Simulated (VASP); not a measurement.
# YV6Sn6 (P6/mmm) in VASP: single point with PBE

Aim: the single point of YV6Sn6 with PBE.

Everything below comes from runs of VASP 6.6.1. Logs are shortened: lines on timing, memory, paths and dates and some standing lists are left out, and cuts for length are marked.

## (1) The cell of the first run

It takes space group P6/mmm (No. 191, hexagonal). Conventional cell: a = 5.479 Å, b = 5.479 Å, c = 9.229 Å, α = 90.00°, β = 90.00°, γ = 120.00°. Within 4.0 Å of Y (site symmetry 6/mmm) lie 8 Sn at 3.04 to 3.16 Å and 12 V at 3.57 Å. V (site symmetry 2mm) has 4 V at 2.74 Å and 6 Sn at 2.79 to 2.84 Å and 2 Y at 3.57 Å within 3.6 Å. Within 3.7 Å of Sn (site symmetry 6mm) lie 6 V at 2.84 Å and 1 Y at 3.04 Å and 7 Sn at 3.14 to 3.53 Å. Sn (site symmetry -6m2) has 6 V at 2.81 Å and 9 Sn at 3.16 to 3.53 Å within 3.7 Å. Within 3.7 Å of Sn (site symmetry -6m2) lie 6 V at 2.79 Å and 3 Sn at 3.16 Å and 3 Y at 3.16 Å.

## (2) Single point, PBE

File INCAR:

```
ALGO = Fast
EDIFF = 1E-7
ENCUT = 520
GGA = PE
ISIF = 2
ISMEAR = 0
LASPH = T
LCHARG = F
LREAL = F
LWAVE = F
NBANDS = 98
NELM = 100
PREC = Accurate
SIGMA = 0.1
```

File KPOINTS:

```
k-points
0
Gamma
  6 6 2
```

File POSCAR:

```
YV6Sn6
1.0
    5.4788332654      0.0000000000      0.0000000000
   -2.7394166327      4.7448087909      0.0000000000
    0.0000000000      0.0000000000      9.2286935400
Y V Sn
1 6 6
Direct
    0.0000000000      0.0000000000      0.0000000000
    0.5000000000      0.0000000000      0.7513881800
    0.0000000000      0.5000000000      0.7513881800
    0.5000000000      0.5000000000      0.7513881800
    0.5000000000      0.0000000000      0.2486118200
    0.0000000000      0.5000000000      0.2486118200
    0.5000000000      0.5000000000      0.2486118200
    0.0000000000      0.0000000000      0.6702883900
    0.0000000000      0.0000000000      0.3297116100
    0.3333333300      0.6666666700      0.5000000000
    0.6666666700      0.3333333300      0.5000000000
    0.3333333300      0.6666666700      0.0000000000
    0.6666666700      0.3333333300      0.0000000000
```

Potentials or basis: VASP PAW PBE potentials, release 64 (Y_sv, V_sv, Sn_d).

On the command line:

```bash
$ cat potpaw_PBE.64/Y_sv/POTCAR potpaw_PBE.64/V_sv/POTCAR potpaw_PBE.64/Sn_d/POTCAR > POTCAR
$ mpirun -np 1 vasp_std > vasp.out
```

OUTCAR:

```text
EDIFF = 1E-7
   ENCUT = 520
   GGA = PE
   ISIF = 2
   ISMEAR = 0
   LASPH = T
   LREAL = F
   NELM = 100
   PREC = Accurate

 ion  position               nearest neighbor table
   1  0.000  0.000  0.000-   8 3.04   9 3.04  12 3.16  13 3.16  12 3.16  13 3.16  13 3.16  12 3.16
                             6 3.57   7 3.57   3 3.57   6 3.57   3 3.57   4 3.57   4 3.57   7 3.57
   2  0.500  0.000  0.751-   3 2.74   4 2.74   4 2.74   3 2.74  12 2.79  13 2.79  10 2.81  11 2.81
                             8 2.84   8 2.84   1 3.57   1 3.57
   3  0.000  0.500  0.751-   2 2.74   2 2.74   4 2.74   4 2.74  12 2.79  13 2.79  10 2.81  11 2.81
                             8 2.84   8 2.84   1 3.57   1 3.57
   4  0.500  0.500  0.751-   2 2.74   2 2.74   3 2.74   3 2.74  12 2.79  13 2.79  10 2.81  11 2.81
                             8 2.84   8 2.84   1 3.57   1 3.57
   5  0.500  0.000  0.249-   6 2.74   7 2.74   7 2.74   6 2.74  12 2.79  13 2.79  10 2.81  11 2.81
                             9 2.84   9 2.84   1 3.57   1 3.57
   6  0.000  0.500  0.249-   5 2.74   5 2.74   7 2.74   7 2.74  12 2.79  13 2.79  10 2.81  11 2.81
                             9 2.84   9 2.84   1 3.57   1 3.57
   7  0.500  0.500  0.249-   5 2.74   5 2.74   6 2.74   6 2.74  12 2.79  13 2.79  10 2.81  11 2.81
                             9 2.84   9 2.84   1 3.57   1 3.57
   8  0.000  0.000  0.670-   3 2.84   4 2.84   3 2.84   4 2.84   2 2.84   2 2.84   1 3.04   9 3.14
                            11 3.53  10 3.53  10 3.53  11 3.53  10 3.53  11 3.53
   9  0.000  0.000  0.330-   6 2.84   7 2.84   6 2.84   7 2.84   5 2.84   5 2.84   1 3.04   8 3.14
                            11 3.53  10 3.53  10 3.53  11 3.53  10 3.53  11 3.53
  10  0.333  0.667  0.500-   2 2.81   5 2.81   3 2.81   6 2.81   4 2.81   7 2.81  11 3.16  11 3.16
                            11 3.16   8 3.53   9 3.53   9 3.53   8 3.53   9 3.53   8 3.53
  11  0.667  0.333  0.500-   2 2.81   5 2.81   3 2.81   6 2.81   4 2.81   7 2.81  10 3.16  10 3.16
                            10 3.16   8 3.53   9 3.53   8 3.53   9 3.53   8 3.53   9 3.53
  12  0.333  0.667  0.000-   2 2.79   5 2.79   3 2.79   6 2.79   4 2.79   7 2.79  13 3.16   1 3.16
                            13 3.16   1 3.16   1 3.16  13 3.16
  13  0.667  0.333  0.000-   2 2.79   5 2.79   3 2.79   6 2.79   4 2.79   7 2.79  12 3.16   1 3.16
                            12 3.16   1 3.16   1 3.16  12 3.16

  LATTYP: Found a hexagonal cell.
 ALAT       =     5.4788332654
 C/A-ratio  =     1.6844267918

  Lattice vectors:

 A1 = (   5.4788332654,   0.0000000000,   0.0000000000)
 A2 = (  -2.7394166327,   4.7448087909,   0.0000000000)
 A3 = (   0.0000000000,   0.0000000000,   9.2286935400)

Analysis of symmetry for initial positions (statically):
=====================================================================
 Subroutine PRICEL returns:
 Original cell was already a primitive cell.

[... 154 lines left out ...]
  Fermi-wavevector in a.u.,A,eV,Ry     =   1.468051  2.774214 29.322925  2.155174
  Thomas-Fermi vector in A             =   2.583595
   LORBIT       =      0    0 simple, 1 ext, 2 COOP (PROOUT), +10 PAW based schemes
   GGA     = PE    functional components
   LHFCALC =     F    Hartree Fock is set to
   AEXX    =    0.0000 exact exchange contribution
   IVDW    =     0    specifies the selected vdW correction
   LEPSILON=     F    determine dielectric tensor
   LRPA    =     F    only Hartree local field effects (RPA)
 non-spin polarized calculation
 RMM-DIIS sequential band-by-band and
 Gauss-broadening in eV      SIGMA  =   0.10
  energy-cutoff  :      520.00
  volume of cell :      239.91
 maximum number of plane-waves:      6508
 NGX is ok and might be reduce to    42
   NGX = 21   NGY = 21   NGZ = 35

 number of electron     173.0000035 magnetization

 Free energy of the ion-electron system (eV)
  ---------------------------------------------------
  ext. energy  EPLUGINS =         0.00000000
  ---------------------------------------------------
  free energy    TOTEN  =       -86.37412461 eV

  energy without entropy =      -86.33594077  energy(sigma->0) =      -86.35503269

 E-fermi :   9.5461     XC(G=0): -11.7799

 val. band max:        9.5433602207   @ k =   0.3333   0.3333   0.0000
 cond. band min:       9.5651256572   @ k =   0.5000   0.0000   0.0000
 fundamental gap:      0.0217654366
 Fermi energy:         9.5460866199

 k-point     1 :       0.0000    0.0000    0.0000
  band No.  band energies     occupation
      1     -54.5717      2.00000
      2     -54.5716      2.00000
      3     -54.5040      2.00000
      4     -54.5040      2.00000
      5     -54.5040      2.00000
      6     -54.5040      2.00000
[... 1403 lines left out ...]
     97      10.8169      0.00000
     98      11.4360      0.00000

------------------------ aborting loop because EDIFF is reached ----------------------------------------

  FORCE on cell =-STRESS in cart. coord.  units (eV):
  Direction    XX          YY          ZZ          XY          YZ          ZX
  --------------------------------------------------------------------------------------
  -------------------------------------------------------------------------------------
  Total        2.9385785      2.9385785      2.2128806      0.0000000      0.0000000     -0.0000000
  in kB       19.6246022     19.6246022     14.7782001      0.0000000      0.0000000     -0.0000000
  external PRESSURE =      18.0091348 kB  Pullay stress =       0.0000000 kB

 VOLUME and BASIS-vectors are now :
 -----------------------------------------------------------------------------
  energy-cutoff  :      520.00
  volume of cell :      239.91
      direct lattice vectors                 reciprocal lattice vectors
     5.478833265  0.000000000  0.000000000     0.182520612  0.105378324  0.000000000
    -2.739416633  4.744808791  0.000000000     0.000000000  0.210756649  0.000000000
     0.000000000  0.000000000  9.228693540     0.000000000  0.000000000  0.108357699

 POSITION                                       TOTAL-FORCE (eV/Angst)
 -----------------------------------------------------------------------------------
      0.00000      0.00000      0.00000         0.000000      0.000000      0.000000
      2.73942      0.00000      6.93433         0.000000     -0.000000      0.018173
     -1.36971      2.37240      6.93433         0.000000      0.000000      0.018173
      1.36971      2.37240      6.93433         0.000000     -0.000000      0.018173
      2.73942      0.00000      2.29436         0.000000      0.000000     -0.018173
     -1.36971      2.37240      2.29436         0.000000     -0.000000     -0.018173
      1.36971      2.37240      2.29436         0.000000     -0.000000     -0.018173
      0.00000      0.00000      6.18589         0.000000      0.000000     -0.036898
      0.00000      0.00000      3.04281         0.000000      0.000000      0.036898
     -0.00000      3.16321      4.61435         0.000000      0.000000      0.000000
      2.73942      1.58160      4.61435        -0.000000      0.000000      0.000000
     -0.00000      3.16321      0.00000        -0.000000     -0.000000      0.000000
      2.73942      1.58160      0.00000         0.000000      0.000000      0.000000
 -----------------------------------------------------------------------------------
    total drift:                                0.000000     -0.000000      0.000000

  FREE ENERGIE OF THE ION-ELECTRON SYSTEM (eV)
  ---------------------------------------------------
  free  energy   TOTEN  =       -86.3741246128 eV

  energy  without entropy=      -86.3359407732  energy(sigma->0) =      -86.35503269
```

stdout:

```text
POSCAR found type information on POSCAR Y V Sn
[... 50 lines left out ...]
 num prob  num prob  num prob  num prob  num prob  num prob  num prob  num prob  num prob  num prob  num prob  num prob  num prob  num prob  num prob  num prob  num prob  num prob  num prob  num prob  num prob  num prob  num prob  num prob  num prob  num prob  num prob  num prob  num prob  num prob  num prob  num prob  num prob  num prob  num prob  num prob  num prob  num prob  num prob  num prob  num prob  num prob  num prob  num prob  num prob  num prob  num prob  num prob  num prob  num prob  num prob  num prob  num prob  num prob  num prob  num prob  num prob  num prob  num prob  num prob  num prob  num prob  num prob  num prob  num prob  num prob  num prob  num prob  num prob  num prob  num prob  num prob  num prob  num prob  num prob  num prob  num prob  num prob  num prob  nu
```

It took 25 min on 1 thread of Intel Xeon Platinum 8488C (Sapphire Rapids), shared host; peak memory 0.53 GiB.

Results:

* Free energy: -86.3741 eV
* Pressure: 1.8 GPa
* Largest force: 0.037 eV/Å
* Band gap on the k mesh: zero (an odd number of electrons rules out a gap without spin polarisation)

Forces on the atoms (eV/Å):
```
Y    0.000  0.000  0.000
V    0.000  0.000  0.018
V    0.000  0.000  0.018
V    0.000  0.000  0.018
V    0.000  0.000 -0.018
V    0.000  0.000 -0.018
V    0.000  0.000 -0.018
Sn   0.000  0.000 -0.037
Sn   0.000  0.000  0.037
Sn   0.000  0.000  0.000
Sn   0.000  0.000  0.000
Sn   0.000  0.000  0.000
Sn   0.000  0.000  0.000
```

Caveat: spin-orbit coupling is left out, which moves the levels of the heavy elements.

The gap in the log of VASP goes by the Fermi energy; the results here count the filled bands.